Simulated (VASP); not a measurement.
# CdAu (P-6m2) in VASP: notebook, part 3 of 3

VASP 6.6.1. The steps go on from the part before.

## (6) Single point, PBEsol

This run uses another cell than the first one, of 16.63 Å³/atom.

INCAR

```
PREC = Accurate
ENCUT = 520
EDIFF = 1E-7
ISMEAR = 0
SIGMA = 0.15
LREAL = False
LASPH = True
NELM = 100
ALGO = Fast
ISIF = 2
LWAVE = False
LCHARG = True
GGA = PS
LELF = True
LVHAR = True
NBANDS = 18
```

KPOINTS

```
Automatic mesh
0
Gamma
  18 18 10
```

POSCAR

```
CdAu
1.0
    2.9279000000      0.0000000000      0.0000000000
   -1.4639500000      2.5356357797      0.0000000000
    0.0000000000      0.0000000000      4.4788000000
Cd Au
1 1
Direct
    0.0000000000      0.0000000000      0.0000000000
    0.3333333333      0.6666666667      0.5000000000
```

Potentials or basis: VASP PAW PBE potentials, release 64 (Cd, Au).

On the command line:

```sh
cat potpaw_PBE.64/Cd/POTCAR potpaw_PBE.64/Au/POTCAR > POTCAR
mpirun -np 1 vasp_std > vasp.out
```

OUTCAR:

```text
PREC = Accurate
   ENCUT = 520
   EDIFF = 1E-7
   ISMEAR = 0
   LREAL = False
   LASPH = True
   NELM = 100
   ISIF = 2
   GGA = PS

 ion  position               nearest neighbor table
   1  0.000  0.000  0.000-   2 2.81   2 2.81   2 2.81   2 2.81   2 2.81   2 2.81
   2  0.333  0.667  0.500-   1 2.81   1 2.81   1 2.81   1 2.81   1 2.81   1 2.81

  LATTYP: Found a hexagonal cell.
 ALAT       =     2.9279000000
 C/A-ratio  =     1.5296970525

  Lattice vectors:

 A1 = (   2.9279000000,   0.0000000000,   0.0000000000)
 A2 = (  -1.4639500000,   2.5356357797,   0.0000000000)
 A3 = (   0.0000000000,   0.0000000000,   4.4788000000)

Analysis of symmetry for initial positions (statically):
=====================================================================
 Subroutine PRICEL returns:
 Original cell was already a primitive cell.

 Routine SETGRP: Setting up the symmetry group for a
 hexagonal supercell.

 Subroutine GETGRP returns: Found 12 space group operations
 (whereof 12 operations were pure point group operations)
 out of a pool of 24 trial point group operations.

The static configuration has the point symmetry D_3h.

Analysis of symmetry for dynamics (positions and initial velocities):
=====================================================================
 Subroutine PRICEL returns:
 Original cell was already a primitive cell.

 Routine SETGRP: Setting up the symmetry group for a
 hexagonal supercell.

 Subroutine GETGRP returns: Found 12 space group operations
 (whereof 12 operations were pure point group operations)
 out of a pool of 24 trial point group operations.

The dynamic configuration has the point symmetry D_3h.

 Subroutine INISYM returns: Found 12 space group operations
 (whereof 12 operations are pure point group operations),
 and found     1 'primitive' translations

----------------------------------------------------------------------------------------

                                     Primitive cell

  volume of cell :      33.2510

  direct lattice vectors                    reciprocal lattice vectors
     2.927900000  0.000000000  0.000000000     0.341541719  0.197189204  0.000000000
    -1.463950000  2.535635780  0.000000000     0.000000000  0.394378407  0.000000000
     0.000000000  0.000000000  4.478800000     0.000000000  0.000000000  0.223274091

  length of vectors
     2.927900000  2.927900000  4.478800000     0.394378407  0.394378407  0.223274091

  position of ions in fractional coordinates (direct lattice)
     0.000000000  0.000000000  0.000000000
     0.333333333  0.666666667  0.500000000

  ion indices of the primitive-cell ions
   primitive index   ion index
                 1           1
                 2           2

----------------------------------------------------------------------------------------

 KPOINTS: Automatic mesh

Automatic generation of k-mesh.
 Grid dimensions read from file:
 generate k-points for:   18   18   10

 Generating k-lattice:

  Cartesian coordinates                     Fractional coordinates (reciprocal lattice)
     0.018974540  0.010954956  0.000000000     0.055555556 -0.000000000  0.000000000
     0.000000000  0.021909912  0.000000000     0.000000000  0.055555556  0.000000000
     0.000000000  0.000000000  0.022327409     0.000000000  0.000000000  0.100000000

  Length of vectors
     0.021909912  0.021909912  0.022327409

  Shift w.r.t. Gamma in fractional coordinates (k-lattice)
     0.000000000  0.000000000  0.000000000

 Subroutine IBZKPT returns following result:
 ===========================================

 Found    222 irreducible k-points:

 Following reciprocal coordinates:
            Coordinates               Weight
  0.000000  0.000000  0.000000      1.000000
  0.055556 -0.000000  0.000000      6.000000
  0.111111 -0.000000  0.000000      6.000000
  0.166667  0.000000  0.000000      6.000000
  0.222222 -0.000000  0.000000      6.000000
  0.277778 -0.000000  0.000000      6.000000
[... 16 lines left out ...]
  0.333333  0.111111  0.000000     12.000000
  0.388889  0.111111  0.000000     12.000000
 [... further k-points ...]
   k-points           NKPTS =    222   k-points in BZ     NKDIM =    222   number of bands    NBANDS=     18
   number of dos      NEDOS =    301   number of ions     NIONS =      2
   total plane-waves  NPLWV =  20736
   dimension x,y,z NGX =    24 NGY =   24 NGZ =   36
   dimension x,y,z NGXF=    48 NGYF=   48 NGZF=   72
   ions per type =               1   1
   NGX,Y,Z   is equivalent  to a cutoff of  13.63, 13.63, 13.36 a.u.
   NGXF,Y,Z  is equivalent  to a cutoff of  27.25, 27.25, 26.73 a.u.
 SYSTEM =  unknown system
   PREC   = accura    normal or accurate (medium, high low for compatibility)
   ISTART =      0    job   : 0-new  1-cont  2-samecut
   ICHARG =      2    charge: 1-file 2-atom 10-const
   ISPIN  =      1    spin polarized calculation?
   LNONCOLLINEAR =      F non collinear calculations
   LSORBIT =      F    spin-orbit coupling
   LASPH  =      T    aspherical Exc in radial PAW
   ENCUT  =  520.0 eV  38.22 Ry    6.18 a.u.   5.44  5.44  8.33*2*pi/ulx,y,z
   NELM   =    100;   NELMIN=  2; NELMDL= -5     # of ELM steps
   EDIFF  = 0.1E-06   stopping-criterion for ELM
   LREAL  =      F    real-space projection
   EDIFFG = 0.1E-05   stopping-criterion for IOM
   NSW    =      0    number of steps for IOM
   IBRION =     -1    ionic relax: 0-MD 1-quasi-New 2-CG
   NFREE  =      0    steps in history (QN), initial steepest desc. (CG)
   ISIF   =      2    stress and relaxation
   ISYM   =      2    0-nonsym 1-usesym 2-fastsym
   POTIM  = 0.5000    time-step for ionic-motion
   TEBEG  =    0.0;   TEEND  =   0.0 temperature during run
   PSTRESS=    0.0 pullay stress
   NELECT =      23.0000    total number of electrons
   NUPDOWN=      -1.0000    fix difference up-down
   EMIN   =  10.00;   EMAX   =-10.00  energy-range for DOS
   EFERMI =   0.00;   METHOD = LEGACY
   ISMEAR =     0;   SIGMA  =   0.15  broadening in eV -4-tet -1-fermi 0-gaus
   EFERMI_NEDOS =   21; number of points for ismear=-14 and -15
   IALGO  =     68    algorithm
   IMIX   =      4    mixing-type and parameters
     AMIX     =   0.40;   BMIX     =  1.00
     AMIX_MAG =   1.60;   BMIX_MAG =  1.00
  volume/ion in A,a.u.               =      16.63       112.19
  Fermi-wavevector in a.u.,A,eV,Ry     =   1.447824  2.735991 28.520466  2.096195
  Thomas-Fermi vector in A             =   2.565735
   LORBIT       =      0    0 simple, 1 ext, 2 COOP (PROOUT), +10 PAW based schemes
   GGA     = PS    functional components
   LHFCALC =     F    Hartree Fock is set to
   AEXX    =    0.0000 exact exchange contribution
   IVDW    =     0    specifies the selected vdW correction
   LEPSILON=     F    determine dielectric tensor
   LRPA    =     F    only Hartree local field effects (RPA)
 non-spin polarized calculation
 RMM-DIIS sequential band-by-band and
 Gauss-broadening in eV      SIGMA  =   0.15
  energy-cutoff  :      520.00
  volume of cell :       33.25
 maximum number of plane-waves:       918
 NGX is ok and might be reduce to    24
   NGX = 11   NGY = 11   NGZ = 17

 number of electron      23.0000006 magnetization

 Free energy of the ion-electron system (eV)
  ---------------------------------------------------
  ext. energy  EPLUGINS =         0.00000000
  ---------------------------------------------------
  free energy    TOTEN  =        -5.21116302 eV

  energy without entropy =       -5.20321308  energy(sigma->0) =       -5.20718805

 E-fermi :   7.3261     XC(G=0): -12.8536

 val. band max:        7.3154828608   @ k =   0.2778   0.1667   0.3000
 cond. band min:       7.3272729239   @ k =   0.3889   0.2222   0.0000
 fundamental gap:      0.0117900631
 Fermi energy:         7.3261106962

 k-point     1 :       0.0000    0.0000    0.0000
  band No.  band energies     occupation
      1      -3.3342      2.00000
      2      -2.8151      2.00000
      3      -2.0773      2.00000
      4      -2.0773      2.00000
      5      -1.4350      2.00000
      6      -1.4350      2.00000
[... 10 lines left out ...]
     17      23.7994      0.00000
     18      24.5690      0.00000
[... 463 lines left out ...]
 k-point    24 :       0.3889    0.1111    0.0000
  band No.  band energies     occupation
      1      -2.8551      2.00000
      2      -2.4696      2.00000
      3      -1.9113      2.00000
      4      -1.8302      2.00000
      5      -1.1689      2.00000
      6       0.9068      2.00000
[... 10 lines left out ...]
     17      17.7793      0.00000
     18      21.0847      0.00000

 [... further k-points ...]

------------------------ aborting loop because EDIFF is reached ----------------------------------------

  FORCE on cell =-STRESS in cart. coord.  units (eV):
  Direction    XX          YY          ZZ          XY          YZ          ZX
  --------------------------------------------------------------------------------------
  -------------------------------------------------------------------------------------
  Total        2.8614513      2.8614513      3.5455586     -0.0000000      0.0000000      0.0000000
  in kB      137.8771071    137.8771071    170.8403577     -0.0000000      0.0000000      0.0000000
  external PRESSURE =     148.8648573 kB  Pullay stress =       0.0000000 kB

 VOLUME and BASIS-vectors are now :
 -----------------------------------------------------------------------------
  energy-cutoff  :      520.00
  volume of cell :       33.25
      direct lattice vectors                 reciprocal lattice vectors
     2.927900000  0.000000000  0.000000000     0.341541719  0.197189204  0.000000000
    -1.463950000  2.535635780  0.000000000     0.000000000  0.394378407  0.000000000
     0.000000000  0.000000000  4.478800000     0.000000000  0.000000000  0.223274091

 POSITION                                       TOTAL-FORCE (eV/Angst)
 -----------------------------------------------------------------------------------
      0.00000      0.00000      0.00000         0.000000     -0.000000      0.000000
     -0.00000      1.69042      2.23940        -0.000000      0.000000      0.000000
 -----------------------------------------------------------------------------------
    total drift:                                0.000000     -0.000000     -0.000000

  FREE ENERGIE OF THE ION-ELECTRON SYSTEM (eV)
  ---------------------------------------------------
  free  energy   TOTEN  =        -5.2111630202 eV

  energy  without entropy=       -5.2032130770  energy(sigma->0) =       -5.20718805
```

stdout:

```text
POSCAR found type information on POSCAR CdAu
 POSCAR found :  2 types and       2 ions
 scaLAPACK will be used
 -----------------------------------------------------------------------------
|                                                                             |
|                                                                             |
|     You enforced a specific xc type in the INCAR file but a different       |
|     I HOPE YOU KNOW WHAT YOU ARE DOING!                                     |
|                                                                             |
 -----------------------------------------------------------------------------

 LDA part: xc-table for (Slater+PW92), standard interpolation
 POSCAR, INCAR and KPOINTS ok, starting setup
 FFT: planning ... GRIDC
 FFT: planning ... GRID_SOFT
 FFT: planning ... GRID
 WAVECAR not read
 entering main loop
```

Wall time 2.2 min (1 thread of Intel Xeon 8259CL, shared host); peak memory 0.27 GiB.

What came out:

| Quantity | Value |
| --- | --- |
| Free energy | -5.2112 eV |
| Pressure | 14.9 GPa |
| Band gap on the k mesh | zero (an odd number of electrons rules out a gap without spin polarisation) |

Stress tensor (GPa, compression positive):
```
13.79  0.00  0.00
 0.00 13.79  0.00
 0.00  0.00 17.08
```

Caveat: the cell stands under pressure; the PAW data sets were made with another functional, which shifts forces and pressure a little; spin-orbit coupling is left out, which moves the levels of the heavy elements.

## (7) Summary

| potentials or basis | cell | cutoff (eV) | gap on the mesh (eV) | pressure (GPa) |
| --- | --- | --- | --- | --- |
| VASP PAW PBE potentials, release 64 (Cd_sv_GW, Au_sv_GW) | a = 2.877, b = 2.877, c = 4.356 Å, angles 90.0, 90.0, 120.0°, 2 atoms | 630 | none | 28.3 |
| VASP PAW PBE potentials, release 64 (Cd_sv_GW, Au_sv_GW) | a = 3.079, b = 3.079, c = 4.479 Å, angles 90.0, 90.0, 120.0°, 2 atoms | 630 | none | 0.0 |
| VASP PAW PBE potentials, release 64 (Cd_sv_GW, Au_sv_GW) | a = 3.130, b = 3.130, c = 4.233 Å, angles 90.0, 90.0, 120.0°, 2 atoms | 630 | none | 5.4 |
| VASP PAW PBE potentials, release 64 (Cd, Au) | a = 2.877, b = 2.877, c = 4.602 Å, angles 90.0, 90.0, 120.0°, 2 atoms | 520 | none | 15.6 |
| VASP PAW PBE potentials, release 64 (Cd, Au) | a = 2.928, b = 2.928, c = 4.479 Å, angles 90.0, 90.0, 120.0°, 2 atoms | 520 | none | 14.9 |

Alike in all rows: task single point; level PBEsol; no spin polarisation; k mesh 18 × 18 × 10; smearing gaussian 0.15 eV.

Caveats: the PAW data sets were made with another functional, which shifts forces and pressure a little; spin-orbit coupling is left out, which moves the levels of the heavy elements; the cell stands under pressure (at least some runs); the stress differs along the axes, from 26 to 33 GPa (at least some runs); the stress differs along the axes, from 3 to 10 GPa (at least some runs).

Absolute energies hang on the potentials; compare differences alone.

The gap in the log of VASP goes by the Fermi energy; the results here count the filled bands.